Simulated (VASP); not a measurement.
# Hf3Sn4 (a cell with a defect) in VASP: a series of runs

One crystal, Hf3Sn4 (a cell with a defect), is run at these levels: PBE; tasks: single point.

Everything below comes from runs of VASP 6.6.1. Logs are shortened: lines on timing, memory, paths and dates and some standing lists are left out, and cuts for length are marked.

**1. Starting point**

The cell holds a defect, 7 atoms: a = 5.676 Å, b = 5.676 Å, c = 5.676 Å, α = 90.00°, β = 90.00°, γ = 90.00°.

**2. Single point, PBE**

INCAR

```
SYSTEM = Hf3Sn4
PREC = Accurate ; ENCUT = 520
EDIFF = 1E-6 ; ISMEAR = 1
SIGMA = 0.15 ; LREAL = .False.
LASPH = .True. ; NELM = 100
ALGO = Fast ; ISIF = 2
LWAVE = .False. ; LCHARG = .False.
GGA = PE ; NBANDS = 52
```

KPOINTS

```
regular mesh
0
Gamma
  3 3 3
  0 0 0
```

POSCAR

```
Hf3Sn4
1.0
    5.6759130000      0.0000000000      0.0000000000
    0.0000000000      5.6759130000      0.0000000000
    0.0000000000      0.0000000000      5.6759130000
Sn Hf
4 3
Direct
    0.8766949035      0.8765830273      0.8743356355
    0.6373813341      0.1661588189      0.3081072596
    0.3118920251      0.6379132309      0.1628580283
    0.1647893475      0.3117965339      0.6355042792
    0.3811115498      0.8226817430      0.6532853833
    0.6553558872      0.3809628513      0.8189831310
    0.8226630676      0.6569329022      0.3787145786
```

Potentials or basis: VASP PAW PBE potentials, release 64 (Sn_d, Hf_pv).

Run with:

```
> cat potpaw_PBE.64/Sn_d/POTCAR potpaw_PBE.64/Hf_pv/POTCAR > POTCAR
> mpirun -np 1 vasp_std > vasp.out
```

OUTCAR:

```text
SYSTEM = Hf3Sn4
   PREC = Accurate
   ENCUT = 520
   EDIFF = 1E-6
   ISMEAR = 1
   LREAL = .False.
   LASPH = .True.
   NELM = 100
   ISIF = 2
   GGA = PE

 ion  position               nearest neighbor table
   1  0.877  0.877  0.874-   7 3.09   5 3.10   6 3.10   7 3.14   5 3.14   6 3.14   2 3.26   4 3.26
                             3 3.26
   2  0.637  0.166  0.308-   7 3.00   6 3.03   7 3.10   5 3.12   6 3.15   1 3.26   3 3.36   4 3.37
                             3 3.62   4 3.62
   3  0.312  0.638  0.163-   5 3.00   7 3.04   5 3.10   6 3.12   7 3.15   1 3.26   2 3.36   4 3.36
                             2 3.62   4 3.62
   4  0.165  0.312  0.636-   6 3.00   5 3.04   6 3.10   7 3.12   5 3.15   1 3.26   3 3.36   2 3.37
                             3 3.62   2 3.62
   5  0.381  0.823  0.653-   3 3.00   4 3.04   1 3.10   6 3.10   7 3.10   3 3.10   2 3.12   1 3.14
                             4 3.15   6 3.65   7 3.66
   6  0.655  0.381  0.819-   4 3.00   2 3.03   1 3.10   5 3.10   4 3.10   7 3.10   3 3.12   1 3.14
                             2 3.15   5 3.65   7 3.67
   7  0.823  0.657  0.379-   2 3.00   3 3.04   1 3.09   5 3.10   6 3.10   2 3.10   4 3.12   1 3.14
                             3 3.15   5 3.66   6 3.67

  LATTYP: Found a simple cubic cell.
 ALAT       =     5.6759130000

  Lattice vectors:

 A1 = (   5.6759130000,   0.0000000000,   0.0000000000)
 A2 = (   0.0000000000,   5.6759130000,   0.0000000000)
 A3 = (   0.0000000000,   0.0000000000,   5.6759130000)

Analysis of symmetry for initial positions (statically):
=====================================================================
 Subroutine PRICEL returns:
 Original cell was already a primitive cell.

 Routine SETGRP: Setting up the symmetry group for a
 simple cubic supercell.

 Subroutine GETGRP returns: Found  1 space group operations
 (whereof  1 operations were pure point group operations)
 out of a pool of 48 trial point group operations.

The static configuration has the point symmetry C_1 .

Analysis of symmetry for dynamics (positions and initial velocities):
=====================================================================
 Subroutine PRICEL returns:
 Original cell was already a primitive cell.

 Routine SETGRP: Setting up the symmetry group for a
 simple cubic supercell.

 Subroutine GETGRP returns: Found  1 space group operations
 (whereof  1 operations were pure point group operations)
 out of a pool of 48 trial point group operations.

The dynamic configuration has the point symmetry C_1 .

 Subroutine INISYM returns: Found  1 space group operations
 (whereof  1 operations are pure point group operations),
 and found     1 'primitive' translations

----------------------------------------------------------------------------------------

                                     Primitive cell

  volume of cell :     182.8551

  direct lattice vectors                    reciprocal lattice vectors
     5.675913000  0.000000000  0.000000000     0.176183109  0.000000000  0.000000000
     0.000000000  5.675913000  0.000000000     0.000000000  0.176183109  0.000000000
     0.000000000  0.000000000  5.675913000     0.000000000  0.000000000  0.176183109

  length of vectors
     5.675913000  5.675913000  5.675913000     0.176183109  0.176183109  0.176183109

  position of ions in fractional coordinates (direct lattice)
     0.876694904  0.876583027  0.874335636
     0.637381334  0.166158819  0.308107260
     0.311892025  0.637913231  0.162858028
     0.164789347  0.311796534  0.635504279
     0.381111550  0.822681743  0.653285383
     0.655355887  0.380962851  0.818983131
     0.822663068  0.656932902  0.378714579

  ion indices of the primitive-cell ions
   primitive index   ion index
                 1           1
                 2           2
                 3           3
                 4           4
                 5           5
                 6           6
                 7           7

----------------------------------------------------------------------------------------

 KPOINTS: regular mesh

Automatic generation of k-mesh.
 Grid dimensions read from file:
 generate k-points for:    3    3    3

 Generating k-lattice:

  Cartesian coordinates                     Fractional coordinates (reciprocal lattice)
     0.058727703  0.000000000  0.000000000     0.333333333  0.000000000  0.000000000
     0.000000000  0.058727703  0.000000000     0.000000000  0.333333333  0.000000000
     0.000000000  0.000000000  0.058727703     0.000000000  0.000000000  0.333333333

  Length of vectors
     0.058727703  0.058727703  0.058727703

  Shift w.r.t. Gamma in fractional coordinates (k-lattice)
     0.000000000  0.000000000  0.000000000

 Subroutine IBZKPT returns following result:
 ===========================================

 Found     14 irreducible k-points:

 Following reciprocal coordinates:
            Coordinates               Weight
  0.000000  0.000000  0.000000      1.000000
  0.333333  0.000000  0.000000      2.000000
  0.000000  0.333333  0.000000      2.000000
  0.000000  0.000000  0.333333      2.000000
  0.333333  0.333333  0.000000      2.000000
  0.000000  0.333333  0.333333      2.000000
  0.333333  0.000000  0.333333      2.000000
 -0.333333  0.333333  0.000000      2.000000
 -0.333333  0.000000  0.333333      2.000000
  0.000000 -0.333333  0.333333      2.000000
  0.333333  0.333333  0.333333      2.000000
 -0.333333  0.333333  0.333333      2.000000
 -0.333333 -0.333333  0.333333      2.000000
  0.333333 -0.333333  0.333333      2.000000
   k-points           NKPTS =     14   k-points in BZ     NKDIM =     14   number of bands    NBANDS=     52
   number of dos      NEDOS =    301   number of ions     NIONS =      7
   total plane-waves  NPLWV =  74088
   dimension x,y,z NGX =    42 NGY =   42 NGZ =   42
   dimension x,y,z NGXF=    84 NGYF=   84 NGZF=   84
   ions per type =               4   3
   NGX,Y,Z   is equivalent  to a cutoff of  12.30, 12.30, 12.30 a.u.
   NGXF,Y,Z  is equivalent  to a cutoff of  24.60, 24.60, 24.60 a.u.
 SYSTEM =  Hf3Sn4
   PREC   = accura    normal or accurate (medium, high low for compatibility)
   ISTART =      0    job   : 0-new  1-cont  2-samecut
   ICHARG =      2    charge: 1-file 2-atom 10-const
   ISPIN  =      1    spin polarized calculation?
   LNONCOLLINEAR =      F non collinear calculations
   LSORBIT =      F    spin-orbit coupling
   LASPH  =      T    aspherical Exc in radial PAW
   ENCUT  =  520.0 eV  38.22 Ry    6.18 a.u.  10.55 10.55 10.55*2*pi/ulx,y,z
   NELM   =    100;   NELMIN=  2; NELMDL= -5     # of ELM steps
   EDIFF  = 0.1E-05   stopping-criterion for ELM
   LREAL  =      F    real-space projection
   EDIFFG = 0.1E-04   stopping-criterion for IOM
   NSW    =      0    number of steps for IOM
   IBRION =     -1    ionic relax: 0-MD 1-quasi-New 2-CG
   NFREE  =      0    steps in history (QN), initial steepest desc. (CG)
   ISIF   =      2    stress and relaxation
   ISYM   =      2    0-nonsym 1-usesym 2-fastsym
   POTIM  = 0.5000    time-step for ionic-motion
   TEBEG  =    0.0;   TEEND  =   0.0 temperature during run
   PSTRESS=    0.0 pullay stress
   NELECT =      86.0000    total number of electrons
   NUPDOWN=      -1.0000    fix difference up-down
   EMIN   =  10.00;   EMAX   =-10.00  energy-range for DOS
   EFERMI =   0.00;   METHOD = LEGACY
   ISMEAR =     1;   SIGMA  =   0.15  broadening in eV -4-tet -1-fermi 0-gaus
   EFERMI_NEDOS =   21; number of points for ismear=-14 and -15
   IALGO  =     68    algorithm
   IMIX   =      4    mixing-type and parameters
     AMIX     =   0.40;   BMIX     =  1.00
     AMIX_MAG =   1.60;   BMIX_MAG =  1.00
  volume/ion in A,a.u.               =      26.12       176.28
  Fermi-wavevector in a.u.,A,eV,Ry     =   1.273128  2.405862 22.053054  1.620854
  Thomas-Fermi vector in A             =   2.405968
   LORBIT       =      0    0 simple, 1 ext, 2 COOP (PROOUT), +10 PAW based schemes
   GGA     = PE    functional components
   LHFCALC =     F    Hartree Fock is set to
   AEXX    =    0.0000 exact exchange contribution
   IVDW    =     0    specifies the selected vdW correction
   LEPSILON=     F    determine dielectric tensor
   LRPA    =     F    only Hartree local field effects (RPA)
 non-spin polarized calculation
 RMM-DIIS sequential band-by-band and
 Methfessel and Paxton  Order N= 1 SIGMA  =   0.15
  energy-cutoff  :      520.00
  volume of cell :      182.86
 maximum number of plane-waves:      4945
 NGX is ok and might be reduce to    42
   NGX = 21   NGY = 21   NGZ = 21

 number of electron      86.0000001 magnetization

 Free energy of the ion-electron system (eV)
  ---------------------------------------------------
  ext. energy  EPLUGINS =         0.00000000
  ---------------------------------------------------
  free energy    TOTEN  =       -45.62708916 eV

  energy without entropy =      -45.64035932  energy(sigma->0) =      -45.63151254

 E-fermi :   6.2263     XC(G=0): -10.4418

 val. band max:        6.1053501883   @ k =  -0.3333   0.0000   0.3333
 cond. band min:       6.2650816007   @ k =   0.0000  -0.3333   0.3333
 fundamental gap:      0.1597314123
 Fermi energy:         6.2263117743

 k-point     1 :       0.0000    0.0000    0.0000
  band No.  band energies     occupation
      1     -24.7938      2.00000
      2     -24.7911      2.00000
      3     -24.7758      2.00000
      4     -24.6952      2.00000
      5     -24.6896      2.00000
      6     -24.6873      2.00000
[... 44 lines left out ...]
     51       9.1537     -0.00000
     52       9.7823      0.00000

 k-point     2 :       0.3333    0.0000    0.0000
  band No.  band energies     occupation
      1     -24.7938      2.00000
      2     -24.7916      2.00000
      3     -24.7765      2.00000
      4     -24.7179      2.00000
      5     -24.6895      2.00000
      6     -24.6555      2.00000
[... 44 lines left out ...]
     51       9.1962     -0.00000
     52       9.6042      0.00000
[... 603 lines left out ...]
     51       9.2953      0.00000
     52       9.5206      0.00000

 k-point    14 :       0.3333   -0.3333    0.3333
  band No.  band energies     occupation
      1     -24.7959      2.00000
      2     -24.7933      2.00000
      3     -24.7791      2.00000
      4     -24.7365      2.00000
      5     -24.6634      2.00000
      6     -24.6477      2.00000
[... 44 lines left out ...]
     51       9.1212     -0.00000
     52       9.4028      0.00000

------------------------ aborting loop because EDIFF is reached ----------------------------------------

  FORCE on cell =-STRESS in cart. coord.  units (eV):
  Direction    XX          YY          ZZ          XY          YZ          ZX
  --------------------------------------------------------------------------------------
  -------------------------------------------------------------------------------------
  Total       -3.7709329     -3.8336544     -3.7808219     -0.3105389     -0.3053809     -0.2715407
  in kB      -33.0409253    -33.5904912    -33.1275728     -2.7209431     -2.6757484     -2.3792402
  external PRESSURE =     -33.2529964 kB  Pullay stress =       0.0000000 kB

 VOLUME and BASIS-vectors are now :
 -----------------------------------------------------------------------------
  energy-cutoff  :      520.00
  volume of cell :      182.86
      direct lattice vectors                 reciprocal lattice vectors
     5.675913000  0.000000000  0.000000000     0.176183109  0.000000000  0.000000000
     0.000000000  5.675913000  0.000000000     0.000000000  0.176183109  0.000000000
     0.000000000  0.000000000  5.675913000     0.000000000  0.000000000  0.176183109

 POSITION                                       TOTAL-FORCE (eV/Angst)
 -----------------------------------------------------------------------------------
      4.97604      4.97541      4.96265        -0.001150      0.000777      0.000154
      3.61772      0.94310      1.74879         0.001591      0.004372     -0.004267
      1.77027      3.62074      0.92437        -0.006331      0.000759      0.005831
      0.93533      1.76973      3.60707         0.006717     -0.005536      0.000192
      2.16316      4.66947      3.70799         0.015735     -0.020365      0.003048
      3.71974      2.16231      4.64848         0.005297      0.016627     -0.017092
      4.66936      3.72869      2.14955        -0.021860      0.003366      0.012133
 -----------------------------------------------------------------------------------
    total drift:                                0.000246      0.000365      0.000842

  FREE ENERGIE OF THE ION-ELECTRON SYSTEM (eV)
  ---------------------------------------------------
  free  energy   TOTEN  =       -45.6270891551 eV

  energy  without entropy=      -45.6403593246  energy(sigma->0) =      -45.63151254
```

Wall time 3.3 min (1 thread of Intel Xeon Platinum 8488C (Sapphire Rapids), shared host); peak memory 0.31 GiB.

Results:

```
Free energy            : -45.6271 eV
Pressure               : -3.3 GPa
Largest force          : 0.026 eV/Å
Band gap on the k mesh : none (metal or under the smearing width)
```

Forces in eV/Å, atoms in the order of the input:
```
Sn  -0.001  0.001  0.000
Sn   0.002  0.004 -0.004
Sn  -0.006  0.001  0.006
Sn   0.007 -0.006  0.000
Hf   0.016 -0.020  0.003
Hf   0.005  0.017 -0.017
Hf  -0.022  0.003  0.012
```

Stress tensor (GPa, compression positive):
```
-3.30 -0.27 -0.24
-0.27 -3.36 -0.27
-0.24 -0.27 -3.31
```

Caveat: the k mesh is coarse (spacing up to 0.37 Å⁻¹), so the values aren't converged. Spin-orbit coupling is left out, which matters for the levels of Hf.

**3. Single point, PBE**

INCAR

```
  PREC = Accurate
  ENCUT = 520
  EDIFF = 1E-7
  ISMEAR = 1
  SIGMA = 0.15
  LREAL = False
  LASPH = True
  NELM = 60
  ALGO = Fast
  ISIF = 2
  LWAVE = False
  LCHARG = False
  GGA = PE
  NBANDS = 52
```

KPOINTS

```
Automatic mesh
0
Gamma
  3 3 3
```

POSCAR

```
Hf3Sn4
1.0
    5.6759130000      0.0000000000      0.0000000000
    0.0000000000      5.6759130000      0.0000000000
    0.0000000000      0.0000000000      5.6759130000
Sn Hf
4 3
Direct
    0.8984528128      0.7418420614      0.9277418452
    0.6436825230      0.3667713018      0.2135097913
    0.3668782450      0.9022816241      0.2107007278
    0.1227441294      0.2643407325      0.5842460940
    0.3945247223      0.7053351593      0.6956827915
    0.6230618757      0.2013880410      0.7149704374
    0.8777849484      0.7959831308      0.4372256939
```

Potentials or basis: VASP PAW PBE potentials, release 64 (Sn_d, Hf_pv).

Run with:

```
> cat potpaw_PBE.64/Sn_d/POTCAR potpaw_PBE.64/Hf_pv/POTCAR > POTCAR
> mpirun -np 1 vasp_std > vasp.out
```

Wall time 4.4 min (1 thread of Intel Xeon Platinum 8488C (Sapphire Rapids), shared host); peak memory 0.32 GiB.

It converged, with:

| Item | Value |
| --- | --- |
| Free energy | -45.3712 eV |
| Pressure | -1.9 GPa |
| Largest force | 0.055 eV/Å |
| Band gap on the k mesh | none (metal or under the smearing width) |

Forces on the atoms (eV/Å):
```
Sn   0.006 -0.020 -0.047
Sn  -0.018  0.006  0.052
Sn   0.011 -0.024 -0.008
Sn   0.009  0.023  0.042
Hf  -0.011  0.016 -0.008
Hf   0.031 -0.013 -0.033
Hf  -0.028  0.012  0.002
```

Stress tensor (GPa, compression positive):
```
-0.45  1.00  0.53
 1.00 -3.43  0.70
 0.53  0.70 -1.70
```

Levels at points of the mesh, in eV from the Fermi level:
| k point | band 41 | band 42 | band 43 | band 44 | band 45 | band 46 |
| --- | --- | --- | --- | --- | --- | --- |
| (0.00, 0.00, 0.00) | -1.04 | -0.86 | -0.41 | 0.51 | 0.54 | 0.93 |

Caveat: the k mesh is coarse (spacing up to 0.37 Å⁻¹), so the values aren't converged.
